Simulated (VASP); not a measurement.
# TePt: cell size against the level of theory, part 2 of 3

How close do the usual functionals, with and without dispersion, come to the cell of TePt? LASPH is on for some levels and off for others; the table marks which. The start is a cell from a database of measured crystal structures.

VASP 6.6.1, plane waves and PAW; the level of theory is named at each step.

So far. Step 2 (Relaxation with PBEsol): It ends with a largest force of 0.010 eV/Å and a pressure of -0.01 GPa. The volume lies -1.1 % from that of the database's start, which holds the thermal and zero-point expansion of its experiment. The conventional cell has a = 3.962 and c = 19.768 Å.

The database entry behind the starting cell differs from later determinations by our own check (c about 0.8 % long), so it need not match the best structure at ambient conditions.

## Step 3: Relaxation with LDA

This step: LDA; plane waves and PAW (Te, Pt) (VASP 6.6.1).

LDA, the lowest rung, knows the local density alone.

Contents of INCAR:

```
SYSTEM = TePt
PREC = Accurate
ENCUT = 520
EDIFF = 1E-06
NELM = 100
ISMEAR = -1
SIGMA = 0.05
LREAL = .FALSE.
ALGO = Normal
GGA = CA
NBANDS = 22
LORBIT = 11
LWAVE = .FALSE.
LCHARG = .FALSE.
KPAR = 2
IBRION = 2
NSW = 60
ISIF = 3
EDIFFG = -0.01
```

Contents of POSCAR:

```
TePt
1.0
    1.9815000000      1.1440195584      6.6600000000
   -1.9815000000      1.1440195584      6.6600000000
    0.0000000000     -2.2880391168      6.6600000000
Te Pt
2 2
Direct
    0.0980000000      0.0980000000      0.0980000000
    0.9020000000      0.9020000000      0.9020000000
    0.3700000000      0.3700000000      0.3700000000
    0.6300000000      0.6300000000      0.6300000000
```

Contents of KPOINTS:

```
Automatic mesh
0
Gamma
8 8 8
0 0 0
```

Potentials, in the order of the species: Te and Pt (PBE family, release 64).

The run is started by

```bash
> mpirun -np 2 vasp_std
```

Log:

```text
[banner, memory and clock lines left out]
running    2 mpi-ranks, on    1 nodes
 distrk:  each k-point on    1 cores,    2 groups
 distr:  one band on    1 cores,    1 groups

 POSCAR found type information on POSCAR TePt
 POSCAR found :  2 types and       4 ions
 [... a notice as in an earlier step ...]

 LDA part: xc-table for (Slater(with rela. corr.)+CA(PZ))
 , standard interpolation
 POSCAR, INCAR and KPOINTS ok, starting setup
 FFT: planning ... GRIDC
 FFT: planning ... GRID_SOFT
 FFT: planning ... GRID
 WAVECAR not read
 entering main loop
       N       E                     dE             d eps       ncg     rms          rms(c)
DAV:   1     0.165259676507E+03    0.16526E+03   -0.14093E+04  2860   0.129E+03
DAV:   2    -0.174455245430E+02   -0.18271E+03   -0.16984E+03  3466   0.240E+02
DAV:   3    -0.249236686149E+02   -0.74781E+01   -0.73313E+01  3442   0.483E+01
DAV:   4    -0.250306170624E+02   -0.10695E+00   -0.10684E+00  3554   0.635E+00
DAV:   5    -0.250322866471E+02   -0.16696E-02   -0.16693E-02  3512   0.750E-01    0.169E+01
DAV:   6    -0.242729057862E+02    0.75938E+00   -0.27054E+00  3142   0.136E+01    0.916E+00
DAV:   7    -0.241246370610E+02    0.14827E+00   -0.47214E-01  2968   0.624E+00    0.337E+00
DAV:   8    -0.240765277027E+02    0.48109E-01   -0.13096E-01  3214   0.297E+00    0.117E+00
DAV:   9    -0.240749689409E+02    0.15588E-02   -0.13560E-02  3288   0.758E-01    0.452E-01
DAV:  10    -0.240744156281E+02    0.55331E-03   -0.32986E-03  3304   0.391E-01    0.102E-01
DAV:  11    -0.240743850727E+02    0.30555E-04   -0.20037E-04  3274   0.905E-02    0.568E-02
DAV:  12    -0.240743821113E+02    0.29614E-05   -0.15713E-05  3442   0.280E-02    0.449E-02
DAV:  13    -0.240743793372E+02    0.27741E-05   -0.54173E-06  3160   0.183E-02    0.133E-02
DAV:  14    -0.240743790173E+02    0.31993E-06   -0.11125E-06  1820   0.712E-03
   1 F= -.24074379E+02 E0= -.24065777E+02  d E =-.240744E+02
 curvature:   0.00 expect dE= 0.000E+00 dE for cont linesearch  0.000E+00
 trial: gam= 0.00000 g(F)=  0.138E-02 g(S)=  0.511E-01 ort = 0.000E+00 (trialstep = 0.100E+01)
 search vector abs. value=  0.524E-01
 bond charge predicted
       N       E                     dE             d eps       ncg     rms          rms(c)
DAV:   1    -0.245495548826E+02   -0.47518E+00   -0.90373E+00  3094   0.235E+01    0.492E+00
DAV:   2    -0.241219502626E+02    0.42760E+00   -0.18659E+00  3064   0.123E+01    0.222E+00
DAV:   3    -0.240617311203E+02    0.60219E-01   -0.13385E-01  2932   0.334E+00    0.875E-01
DAV:   4    -0.240535067549E+02    0.82244E-02   -0.37180E-02  3208   0.884E-01    0.364E-01
DAV:   5    -0.240517471608E+02    0.17596E-02   -0.47717E-03  3240   0.483E-01    0.300E-01
DAV:   6    -0.240517859975E+02   -0.38837E-04   -0.15619E-03  3118   0.192E-01    0.131E-01
DAV:   7    -0.240517362720E+02    0.49725E-04   -0.16555E-04  2998   0.959E-02    0.106E-01
DAV:   8    -0.240517436223E+02   -0.73502E-05   -0.22530E-05  3382   0.308E-02    0.182E-02
DAV:   9    -0.240517424814E+02    0.11409E-05   -0.50558E-06  3202   0.178E-02    0.996E-03
DAV:  10    -0.240517424527E+02    0.28694E-07   -0.56542E-07  1628   0.474E-03
   2 F= -.24051742E+02 E0= -.24043594E+02  d E =0.226366E-01
[... from here on, the cycles between the ionic steps are left out ...]
   3 F= -.24083933E+02 E0= -.24075493E+02  d E =-.955376E-02
   4 F= -.24086415E+02 E0= -.24077957E+02  d E =-.248253E-02
   5 F= -.24087248E+02 E0= -.24078810E+02  d E =-.331551E-02
   6 F= -.24088492E+02 E0= -.24080134E+02  d E =-.124367E-02
   7 F= -.24089214E+02 E0= -.24081073E+02  d E =-.196547E-02
   8 F= -.24089237E+02 E0= -.24081064E+02  d E =-.198849E-02
   9 F= -.24089034E+02 E0= -.24080829E+02  d E =0.203198E-03
  10 F= -.24089354E+02 E0= -.24081168E+02  d E =-.117446E-03
  11 F= -.24089490E+02 E0= -.24081295E+02  d E =-.136087E-03
  12 F= -.24089503E+02 E0= -.24081309E+02  d E =-.148614E-03
 curvature:  -0.52 expect dE=-0.162E-04 dE for cont linesearch -0.475E-05
 ZBRENT: interpolating
 opt :   0.8410  next Energy=   -24.089509 (dE=-0.155E-03)
 bond charge predicted
       N       E                     dE             d eps       ncg     rms          rms(c)
DAV:   1    -0.240894399151E+02    0.63710E-04   -0.34406E-03  2860   0.303E-01    0.217E-02
DAV:   2    -0.240894387147E+02    0.12003E-05   -0.48928E-05  3436   0.479E-02    0.112E-02
DAV:   3    -0.240894374655E+02    0.12492E-05   -0.17699E-06  2050   0.897E-03    0.716E-03
DAV:   4    -0.240894369262E+02    0.53933E-06   -0.13181E-06  1538   0.773E-03
  13 F= -.24089437E+02 E0= -.24081243E+02  d E =-.827052E-04
 curvature:  -0.66 expect dE=-0.139E-04 dE for cont linesearch -0.110E-06
 trial: gam=-0.01564 g(F)=  0.537E-05 g(S)=  0.156E-04 ort = 0.706E-05 (trialstep = 0.118E+01)
 search vector abs. value=  0.208E-04
 reached required accuracy - stopping structural energy minimisation
```

Run time: 9.1 min. Hardware: 2 MPI ranks of Intel Xeon 6975P-C (Granite Rapids), shared host; peak memory 0.82 GiB; 18 min of CPU time.

From OUTCAR (step 3):

```text
The static configuration has the point symmetry D_3d.

 Found     65 irreducible k-points:

   NELECT =      32.0000    total number of electrons

 E-fermi :   8.5527

 k-point     1 :       0.0000    0.0000    0.0000
  band No.  band energies     occupation
    ...
      9       5.4528      2.00000
     10       5.4528      2.00000
     11       6.6034      2.00000
     12       6.6034      2.00000
     13       6.8132      2.00000
     14       9.1343      0.00002
     15       9.1343      0.00002
     16       9.5142      0.00000
     17       9.8118      0.00000
     18      11.4787      0.00000
    ...

 k-point     2 :       0.1250    0.0000   -0.0000
  band No.  band energies     occupation
    ...
     10       5.2114      2.00000
     11       6.5693      2.00000
     12       6.6143      2.00000
     13       6.8745      2.00000
     14       7.9106      1.99999
     15       9.0649      0.00007
     16       9.7258      0.00000
     17      10.2978      0.00000
     18      10.8835      0.00000
     19      11.0387      0.00000
    ...

  Total       -0.0220810     -0.0220810      0.0177787      0.0000000      0.0000000     -0.0000000
  in kB       -0.4013249     -0.4013249      0.3231299      0.0000000      0.0000000     -0.0000000
  external PRESSURE =      -0.1598400 kB  Pullay stress =       0.0000000 kB

  energy-cutoff  :      520.00
  volume of cell :       88.15
      direct lattice vectors                 reciprocal lattice vectors
     1.972115794  1.138601585  6.543011984     0.253534808  0.146378390  0.050944937
    -1.972115794  1.138601585  6.543011984    -0.253534808  0.146378390  0.050944937
    -0.000000000 -2.277203169  6.543011984     0.000000000 -0.292756780  0.050944937

 POSITION                                       TOTAL-FORCE (eV/Angst)
 -----------------------------------------------------------------------------------
     -0.00000      0.00000      1.95240        -0.000000      0.000000      0.003761
     -0.00000      0.00000     17.67664         0.000000     -0.000000     -0.003761
     -0.00000      0.00000      7.26464         0.000000      0.000000     -0.006439
     -0.00000      0.00000     12.36440        -0.000000     -0.000000      0.006439
 -----------------------------------------------------------------------------------
    total drift:                                0.000000      0.000000      0.000000

  FREE ENERGIE OF THE ION-ELECTRON SYSTEM (eV)
  ---------------------------------------------------
  free  energy   TOTEN  =       -24.0894369262 eV

  energy  without entropy=      -24.0730500442  energy(sigma->0) =      -24.08124349

 total charge
# of ion       s       p       d       tot
------------------------------------------
    1        1.400   1.856   0.093   3.349
    2        1.400   1.856   0.093   3.349
    3        0.690   0.599   8.163   9.452
    4        0.690   0.599   8.163   9.452
--------------------------------------------------
tot          4.181   4.910  16.511  25.602

[... 8 parts as in an earlier step ...]

[... 5 further parts left out ...]
```

CONTCAR:

```
TePt
   1.00000000000000
     1.9721157940079306    1.1386015845443369    6.5430119836542486
    -1.9721157940079306    1.1386015845443369    6.5430119836542486
    -0.0000000000000000   -2.2772031690886738    6.5430119836542486
  Te              Pt
     2     2
Direct
     0.0994646448597249    0.0994646448597249    0.0994646448597249
     0.9005353551402751    0.9005353551402751    0.9005353551402751
     0.3700963829745530    0.3700963829745530    0.3700963829745530
     0.6299036170254471    0.6299036170254471    0.6299036170254471
```

The PAW data sets were made with PBE, though LDA sets exist; this is a small mismatch.

The steps of the relaxation:

| step | energy less that of the first step (eV) | largest force (eV/Å) | pressure (GPa) | volume (Å³) |
| --- | --- | --- | --- | --- |
| 1 | 0.0000 | 0.1154 | -2.10 | 90.58 |
| 2 | 0.0226 | 0.5310 | 4.27 | 86.75 |
| 3 | -0.0096 | 0.1585 | -0.01 | 89.20 |
| 4 | -0.0120 | 0.0993 | -0.05 | 88.99 |
| 5 | -0.0129 | 0.1147 | -0.07 | 88.73 |
| 6 | -0.0141 | 0.0872 | -0.01 | 88.48 |
| 7 | -0.0148 | 0.0322 | 0.16 | 87.99 |
| 8 | -0.0149 | 0.0394 | 0.15 | 88.05 |
| 9 | -0.0147 | 0.0381 | -0.44 | 88.39 |
| 10 | -0.0150 | 0.0228 | -0.09 | 88.18 |
| 11 | -0.0151 | 0.0203 | 0.03 | 88.14 |
| 12 | -0.0151 | 0.0137 | 0.02 | 88.14 |
| 13 | -0.0151 | 0.0064 | -0.02 | 88.15 |

| conventional cell, symmetrised | before | after | change |
| --- | --- | --- | --- |
| a (Å) | 3.963 | 3.944 | -0.5 % |
| b (Å) | 3.963 | 3.944 | -0.5 % |
| c (Å) | 19.980 | 19.629 | -1.8 % |
| volume (Å³/atom) | 22.65 | 22.04 | -2.7 % |

The atoms that moved most (Å, as changes of fractional coordinates times the final cell):

| atom | dx | dy | dz | length |
| --- | --- | --- | --- | --- |
| Te2 | 0.000 | 0.000 | -0.029 | 0.029 |
| Te1 | 0.000 | 0.000 | 0.029 | 0.029 |

Final coordinates:

```cif
data_structure
_symmetry_space_group_name_H-M 'P 1'
_symmetry_Int_Tables_number 1
_cell_length_a 6.9280
_cell_length_b 6.9280
_cell_length_c 6.9280
_cell_angle_alpha 33.077
_cell_angle_beta 33.077
_cell_angle_gamma 33.077
_cell_volume 88.15
loop_
_atom_site_label
_atom_site_type_symbol
_atom_site_fract_x
_atom_site_fract_y
_atom_site_fract_z
_atom_site_occupancy
Te1 Te 0.09946 0.09946 0.09946 1
Te2 Te 0.90054 0.90054 0.90054 1
Pt3 Pt 0.37010 0.37010 0.37010 1
Pt4 Pt 0.62990 0.62990 0.62990 1
```

Numbers from this step:

```yaml
free_energy_toten: -24.09 eV
energy_at_zero_smearing: -24.08 eV
fermi_energy: 8.553 eV
pressure: -0.01598 GPa
scf_cycles_over_all_ionic_steps: 90
```

It ends at 22.04 Å³/atom, -2.7 % from the start, with -0.02 GPa left. The conventional cell has a = 3.944 and c = 19.629 Å.

## Step 4: Relaxation with PBE

This step: PBE; plane waves and PAW (Te, Pt) (VASP 6.6.1).

PBE, the usual starting point, adds the gradient of the density.

INCAR, as its differences from that of step 3:

```diff
@@ -9,3 +9,3 @@
 ALGO = Normal
-GGA = CA
+GGA = PE
 NBANDS = 22
```

POSCAR is that of step 3.

KPOINTS is that of step 3.

The run is started by

```bash
> mpirun -np 2 vasp_std
```

Log:

```text
[banner, memory and clock lines left out]
running    2 mpi-ranks, on    1 nodes
[...]
LDA part: xc-table for (Slater+PW92), standard interpolation
 POSCAR, INCAR and KPOINTS ok, starting setup
[...]
entering main loop
       N       E                     dE             d eps       ncg     rms          rms(c)
DAV:   1     0.169355115003E+03    0.16936E+03   -0.14113E+04  2860   0.129E+03
DAV:   2    -0.129367175191E+02   -0.18229E+03   -0.16948E+03  3466   0.240E+02
DAV:   3    -0.203146185492E+02   -0.73779E+01   -0.72347E+01  3454   0.480E+01
DAV:   4    -0.204201265911E+02   -0.10551E+00   -0.10542E+00  3536   0.632E+00
[...]
DAV:  11    -0.197970344910E+02    0.18754E-04   -0.12769E-04  3438   0.732E-02    0.598E-02
DAV:  12    -0.197970352076E+02   -0.71657E-06   -0.20707E-05  3358   0.329E-02    0.444E-02
DAV:  13    -0.197970345157E+02    0.69194E-06   -0.70761E-06  3208   0.192E-02
   1 F= -.19797035E+02 E0= -.19788488E+02  d E =-.197970E+02
[... from here on, the cycles between the ionic steps are left out ...]
   2 F= -.19709776E+02 E0= -.19700514E+02  d E =0.872587E-01
   3 F= -.19843775E+02 E0= -.19834848E+02  d E =-.467404E-01
   4 F= -.19843790E+02 E0= -.19834870E+02  d E =-.467555E-01
   5 F= -.19845217E+02 E0= -.19836279E+02  d E =-.142719E-02
   6 F= -.19847248E+02 E0= -.19838283E+02  d E =-.345753E-02
   7 F= -.19848517E+02 E0= -.19839499E+02  d E =-.126957E-02
   8 F= -.19849027E+02 E0= -.19839937E+02  d E =-.177906E-02
   9 F= -.19847968E+02 E0= -.19838891E+02  d E =0.105908E-02
  10 F= -.19849192E+02 E0= -.19840107E+02  d E =-.164946E-03
  11 F= -.19849192E+02 E0= -.19840107E+02  d E =-.165174E-03
  12 F= -.19849238E+02 E0= -.19840161E+02  d E =-.461938E-04
 trial-energy change:   -0.000046  1 .order   -0.000045   -0.000086   -0.000004
 step:   1.4377(harm=  1.4377)  dis= 0.00163  next Energy=   -19.849237 (dE=-0.452E-04)
 reached required accuracy - stopping structural energy minimisation
```

It took 9.4 min on 2 MPI ranks; peak memory 0.97 GiB.

OUTCAR, selected parts (step 4):

```text
  Total        0.0079012      0.0079012      0.0146153      0.0000000     -0.0000000      0.0000000
  in kB        0.1330649      0.1330649      0.2461372      0.0000000     -0.0000000      0.0000000
  external PRESSURE =       0.1707557 kB  Pullay stress =       0.0000000 kB

 POSITION                                       TOTAL-FORCE (eV/Angst)
 -----------------------------------------------------------------------------------
      0.00000      0.00000      1.97504        -0.000000      0.000000     -0.002265
      0.00000      0.00000     18.48396         0.000000     -0.000000      0.002265
      0.00000      0.00000      7.55966         0.000000      0.000000      0.000496
      0.00000      0.00000     12.89934        -0.000000      0.000000     -0.000496
 -----------------------------------------------------------------------------------
    total drift:                               -0.000000     -0.000000     -0.000000

  FREE ENERGIE OF THE ION-ELECTRON SYSTEM (eV)
  ---------------------------------------------------
  free  energy   TOTEN  =       -19.8492379623 eV

  energy  without entropy=      -19.8310849304  energy(sigma->0) =      -19.84016145

[... 2 parts as in an earlier step ...]

[... 2 further parts left out ...]
[key lines of the parts left out:]
E-fermi :   7.7770
```

The bonds form layers, held to each other by dispersion, which PBE lacks, so the spacing between them is unreliable.

Step by step:

| step | energy less that of the first step (eV) | largest force (eV/Å) | pressure (GPa) | volume (Å³) |
| --- | --- | --- | --- | --- |
| 1 | 0.0000 | 0.3299 | 4.72 | 90.58 |
| 2 | 0.0873 | 0.7802 | -6.26 | 99.62 |
| 3 | -0.0467 | 0.1329 | 0.01 | 93.78 |
| 4 | -0.0468 | 0.1245 | 0.10 | 93.72 |
| 5 | -0.0482 | 0.0968 | 0.09 | 93.92 |
| 6 | -0.0502 | 0.1070 | 0.05 | 94.52 |
| 7 | -0.0515 | 0.0529 | -0.05 | 94.83 |
| 8 | -0.0520 | 0.0402 | -0.21 | 95.23 |
| 9 | -0.0509 | 0.0641 | 0.65 | 94.85 |
| 10 | -0.0522 | 0.0223 | 0.02 | 95.12 |
| 11 | -0.0522 | 0.0215 | 0.00 | 95.13 |
| 12 | -0.0522 | 0.0023 | 0.02 | 95.14 |

| conventional cell, symmetrised | before | after | change |
| --- | --- | --- | --- |
| a (Å) | 3.963 | 4.014 | +1.3 % |
| b (Å) | 3.963 | 4.014 | +1.3 % |
| c (Å) | 19.980 | 20.459 | +2.4 % |
| volume (Å³/atom) | 22.65 | 23.78 | +5.0 % |

The atoms that moved most (Å, as changes of fractional coordinates times the final cell):

| atom | dx | dy | dz | length |
| --- | --- | --- | --- | --- |
| Te1 | 0.000 | 0.000 | -0.030 | 0.030 |
| Te2 | 0.000 | 0.000 | 0.030 | 0.030 |
| Pt4 | 0.000 | 0.000 | 0.010 | 0.010 |
| Pt3 | 0.000 | 0.000 | -0.010 | 0.010 |

Final coordinates:

```xyz
4
Lattice="2.0068 1.1586 6.8197 -2.0068 1.1586 6.8197 0.0000 -2.3172 6.8197" Properties=species:S:1:pos:R:3 pbc="T T T"
Te    0.0000    0.0000    1.9750
Te    0.0000    0.0000   18.4840
Pt    0.0000    0.0000    7.5597
Pt    0.0000    0.0000   12.8993
```

It ends at 23.78 Å³/atom, +5.0 % from the start, with 0.02 GPa left. The conventional cell has a = 4.014 and c = 20.459 Å.

[end of part 2 of 3]

[Lines on the potential files, build, host, timing and source positions are cut from VASP's logs without a mark.]

[Logs are printed without paths, hosts, clocks, repeated set-up lines and the standing remarks that a program may print on its own settings, such as how far it seeks lower states.]

[Hosts, paths, dates, database ids (printed as entryN), source tags and the programs' standing remarks are cut or masked in the printed files.]

[A measured line is paired with the nearest computed mode of its activity, which favours agreement.]

[In band tables of VASP the shares of atoms and orbitals are scaled to a sum of 1 inside the atoms' spheres.]
